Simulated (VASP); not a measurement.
# MgRh (Pm-3m) in VASP: notebook, part 2 of 2

VASP 6.6.1. The steps go on from the part before.

**4. Single point, r2SCAN+D3(BJ)**

This run uses another cell than the first one, of 14.77 Å³/atom, 1.135 times its volume.

The input, POSCAR:

```
MgRh
1.0
    3.0913767185      0.0000000000      0.0000000000
    0.0000000000      3.0913767185      0.0000000000
    0.0000000000      0.0000000000      3.0913767185
Mg Rh
1 1
Direct
    0.0000000000      0.0000000000      0.0000000000
    0.5000000000      0.5000000000      0.5000000000
```

The input, INCAR.step1:

```
PREC = Accurate ; ENCUT = 520
ISMEAR = -1 ; SIGMA = 0.1
LREAL = False ; LASPH = True
NELM = 100 ; NBANDS = 16
GGA = PE ; ALGO = Normal
EDIFF = 1E-4 ; LWAVE = True
LCHARG = False
```

The input, INCAR.step2:

```
PREC = Accurate ; ENCUT = 520
EDIFF = 1E-6 ; ISMEAR = -1
SIGMA = 0.1 ; LREAL = False
LASPH = True ; NELM = 100
ALGO = Normal ; ISIF = 2
LWAVE = False ; LCHARG = False
METAGGA = R2SCAN ; LMIXTAU = True
IVDW = 12 ; VDW_S6 = 1.0
VDW_S8 = 0.78981345 ; VDW_A1 = 0.49484001
VDW_A2 = 5.73083694 ; NBANDS = 16
ISTART = 1
```

The input, KPOINTS:

```
regular mesh
0
Gamma
  16 16 16
```

Potentials or basis: VASP PAW PBE potentials, release 64 (Mg, Rh_pv).

The run is started by

```
$ cat potpaw_PBE.64/Mg/POTCAR potpaw_PBE.64/Rh_pv/POTCAR > POTCAR
$ cp INCAR.step1 INCAR
$ mpirun -np 1 vasp_std > vasp.out
$ cp INCAR.step2 INCAR
$ mpirun -np 1 vasp_std > vasp.out
```

OUTCAR:

```text
PREC = Accurate
   ENCUT = 520
   EDIFF = 1E-6
   ISMEAR = -1
   LREAL = False
   LASPH = True
   NELM = 100
   ISIF = 2
   METAGGA = R2SCAN
   IVDW = 12
   ISTART = 1
 IVDW          = 12

 ion  position               nearest neighbor table
   1  0.000  0.000  0.000-   2 2.68   2 2.68   2 2.68   2 2.68   2 2.68   2 2.68   2 2.68   2 2.68

   2  0.500  0.500  0.500-   1 2.68   1 2.68   1 2.68   1 2.68   1 2.68   1 2.68   1 2.68   1 2.68

  LATTYP: Found a simple cubic cell.
 ALAT       =     3.0913767185

  Lattice vectors:

 A1 = (   3.0913767185,   0.0000000000,   0.0000000000)
 A2 = (   0.0000000000,   3.0913767185,   0.0000000000)
 A3 = (   0.0000000000,   0.0000000000,   3.0913767185)

Analysis of symmetry for initial positions (statically):
=====================================================================
 Subroutine PRICEL returns:
 Original cell was already a primitive cell.

 Routine SETGRP: Setting up the symmetry group for a
 simple cubic supercell.

 Subroutine GETGRP returns: Found 48 space group operations
 (whereof 48 operations were pure point group operations)
 out of a pool of 48 trial point group operations.

The static configuration has the point symmetry O_h .

Analysis of symmetry for dynamics (positions and initial velocities):
=====================================================================
 Subroutine PRICEL returns:
 Original cell was already a primitive cell.

 Routine SETGRP: Setting up the symmetry group for a
 simple cubic supercell.

 Subroutine GETGRP returns: Found 48 space group operations
 (whereof 48 operations were pure point group operations)
 out of a pool of 48 trial point group operations.

The dynamic configuration has the point symmetry O_h .

 Subroutine INISYM returns: Found 48 space group operations
 (whereof 48 operations are pure point group operations),
 and found     1 'primitive' translations

[... 111 lines left out ...]
   IALGO  =     38    algorithm
   IMIX   =      4    mixing-type and parameters
     AMIX     =   0.40;   BMIX     =  1.00
     AMIX_MAG =   1.60;   BMIX_MAG =  1.00
  volume/ion in A,a.u.               =      14.77        99.68
  Fermi-wavevector in a.u.,A,eV,Ry     =   1.361672  2.573187 25.227255  1.854151
  Thomas-Fermi vector in A             =   2.488228
   LORBIT       =      0    0 simple, 1 ext, 2 COOP (PROOUT), +10 PAW based schemes
   METAGGA = R2SCAN    functional components
   LHFCALC =     F    Hartree Fock is set to
   AEXX    =    0.0000 exact exchange contribution
   IVDW    =    12    specifies the selected vdW correction
   LEPSILON=     F    determine dielectric tensor
   LRPA    =     F    only Hartree local field effects (RPA)
 non-spin polarized calculation
  energy-cutoff  :      520.00
  volume of cell :       29.54
 maximum number of plane-waves:       840
 NGX is ok and might be reduce to    24
   NGX = 11   NGY = 11   NGZ = 11

 number of electron      17.0000011 magnetization

 Free energy of the ion-electron system (eV)
  ---------------------------------------------------
  ext. energy  EPLUGINS =         0.00000000
  ---------------------------------------------------
  free energy    TOTEN  =       -29.26868138 eV

  energy without entropy =      -29.23064382  energy(sigma->0) =      -29.24966260

 E-fermi :   6.6973     XC(G=0): -12.6021

 val. band max:        6.6905217628   @ k =   0.5000   0.3750   0.2500
 cond. band min:       6.7075002326   @ k =   0.4375   0.4375   0.0625
 fundamental gap:      0.0169784698
 Fermi energy:         6.6972951687

 k-point     1 :       0.0000    0.0000    0.0000
  band No.  band energies     occupation
      1     -39.9151      2.00000
      2     -39.9151      2.00000
      3     -39.9151      2.00000
      4      -0.6689      2.00000
      5       3.6395      2.00000
      6       3.6395      2.00000
[... 433 lines left out ...]
      3     -39.9055      2.00000
      4       2.5860      2.00000
      5       3.6997      2.00000
      6       4.3313      2.00000
[... 8 lines left out ...]
     15      22.8249      0.00000
     16      25.0312      0.00000

 [... further k-points ...]

------------------------ aborting loop because EDIFF is reached ----------------------------------------

 Edisp (eV)   -0.48472

 E8    (eV) :    -0.1701

  FORCE on cell =-STRESS in cart. coord.  units (eV):
  Direction    XX          YY          ZZ          XY          YZ          ZX
  --------------------------------------------------------------------------------------
  -------------------------------------------------------------------------------------
  Total      -0.52147    -0.52147    -0.52147     0.00000     0.00000    -0.00000
  in kB     -28.28043   -28.28043   -28.28043     0.00000     0.00000    -0.00000
  external pressure =      -28.28 kB  Pullay stress =        0.00 kB

 VOLUME and BASIS-vectors are now :
 -----------------------------------------------------------------------------
  energy-cutoff  :      520.00
  volume of cell :       29.54
      direct lattice vectors                 reciprocal lattice vectors
     3.091376718  0.000000000  0.000000000     0.323480472  0.000000000  0.000000000
     0.000000000  3.091376718  0.000000000     0.000000000  0.323480472  0.000000000
     0.000000000  0.000000000  3.091376718     0.000000000  0.000000000  0.323480472

 POSITION                                       TOTAL-FORCE (eV/Angst)
 -----------------------------------------------------------------------------------
      0.00000      0.00000      0.00000         0.000000      0.000000      0.000000
      1.54569      1.54569      1.54569         0.000000      0.000000      0.000000
 -----------------------------------------------------------------------------------
    total drift:                                0.000000     -0.000000     -0.000000

  FREE ENERGIE OF THE ION-ELECTRON SYSTEM (eV)
  ---------------------------------------------------
  free  energy   TOTEN  =       -29.7533968235 eV

  energy  without entropy=      -29.7153592593  energy(sigma->0) =      -29.73437804
```

OUTCAR.step1:

```text
PREC = Accurate
   ENCUT = 520
   ISMEAR = -1
   LREAL = False
   LASPH = True
[... 679 lines left out ...]
      0.00000      0.00000      0.00000         0.000000      0.000000      0.000000
      1.54569      1.54569      1.54569         0.000000      0.000000      0.000000
 -----------------------------------------------------------------------------------
    total drift:                                0.000000     -0.000000     -0.000000

  FREE ENERGIE OF THE ION-ELECTRON SYSTEM (eV)
  ---------------------------------------------------
  free  energy   TOTEN  =        -9.6629218585 eV

  energy  without entropy=       -9.6185980314  energy(sigma->0) =       -9.64075994
```

OSZICAR.step1:

```text
N       E                     dE             d eps       ncg     rms          rms(c)
DAV:   1     0.123756190082E+03    0.12376E+03   -0.99881E+03  5560   0.102E+03
DAV:   2    -0.804907335040E+01   -0.13181E+03   -0.12514E+03  6008   0.296E+02
DAV:   3    -0.990769330203E+01   -0.18586E+01   -0.18547E+01  6432   0.384E+01
DAV:   4    -0.991888801455E+01   -0.11195E-01   -0.11194E-01  6256   0.303E+00
DAV:   5    -0.991905598174E+01   -0.16797E-03   -0.16797E-03  6480   0.379E-01    0.558E+00
DAV:   6    -0.974465750672E+01    0.17440E+00   -0.96591E-01  5664   0.113E+01    0.181E+00
DAV:   7    -0.967342691354E+01    0.71231E-01   -0.13315E-01  5736   0.431E+00    0.123E+00
DAV:   8    -0.966303323436E+01    0.10394E-01   -0.76666E-03  6312   0.795E-01    0.815E-02
DAV:   9    -0.966292848047E+01    0.10475E-03   -0.24042E-04  6232   0.144E-01    0.592E-02
DAV:  10    -0.966292185851E+01    0.66220E-05   -0.12553E-05  3264   0.399E-02
   1 F= -.96629219E+01 E0= -.96407599E+01  d E =-.443238E-01
```

It took 2.4 min on 1 thread of Intel Xeon Platinum 8259CL at 2.50GHz (Skylake/Cascade Lake), shared host; peak memory 0.22 GiB.

What came out:

```
Free energy                : -29.7534 eV
Pressure                   : -2.8 GPa
Band gap on the k mesh     : none (metal or under the smearing width)
Dispersion energy per atom : -0.242 eV
```

Levels at points of the mesh, in eV from the Fermi level:
```csv
k point,band 5,band 6,band 7,band 8,band 9,band 10,band 11,band 12,band 13,band 14
"(0.00, 0.00, 0.00)",-3.06,-3.06,-0.31,-0.31,-0.31,8.91,8.91,8.91,12.02,12.02
"(0.50, 0.00, 0.00)",-2.65,-2.51,-1.40,-1.40,-0.16,1.86,9.67,12.45,12.45,16.19
"(0.50, 0.50, 0.00)",-2.65,-1.24,-1.24,0.70,0.70,0.77,4.89,7.91,15.64,16.04
"(0.50, 0.50, 0.50)",-3.38,-3.38,0.84,0.84,4.81,4.81,4.81,8.49,9.64,9.64
```

Caveat: three body term missing; the PAW data sets were made with another functional, which shifts forces and pressure a little; pairwise dispersion overbinds metals, which lowers pressure and volume.

**5. The runs side by side**

```tsv
level	cell	gap on the mesh (eV)	pressure (GPa)
r2SCAN+D3(BJ)	Pm-3m, 13.01 Å³/atom	none	18.1
r2SCAN	cell relaxed at 20 GPa	none	20.0
r2SCAN+D3(BJ)	Pm-3m, 14.77 Å³/atom	none	-2.8
```

Alike in all rows: task single point; potentials or basis VASP PAW PBE potentials, release 64 (Mg, Rh_pv); no spin polarisation; k mesh 16 × 16 × 16; cutoff (eV) 520; smearing fermi-dirac 0.1 eV.

Caveats: three body term missing (some runs); so large a pressure means that the cell lies far from this level's equilibrium, or that cutoff or potentials fall short (some runs); the potentials were made for another functional, which shifts forces and pressure (some runs); pairwise dispersion overbinds metals, which lowers pressure and volume (some runs); the PAW data sets were made with another functional, which shifts forces and pressure a little (some runs).

Absolute energies hang on the potentials; compare differences alone.
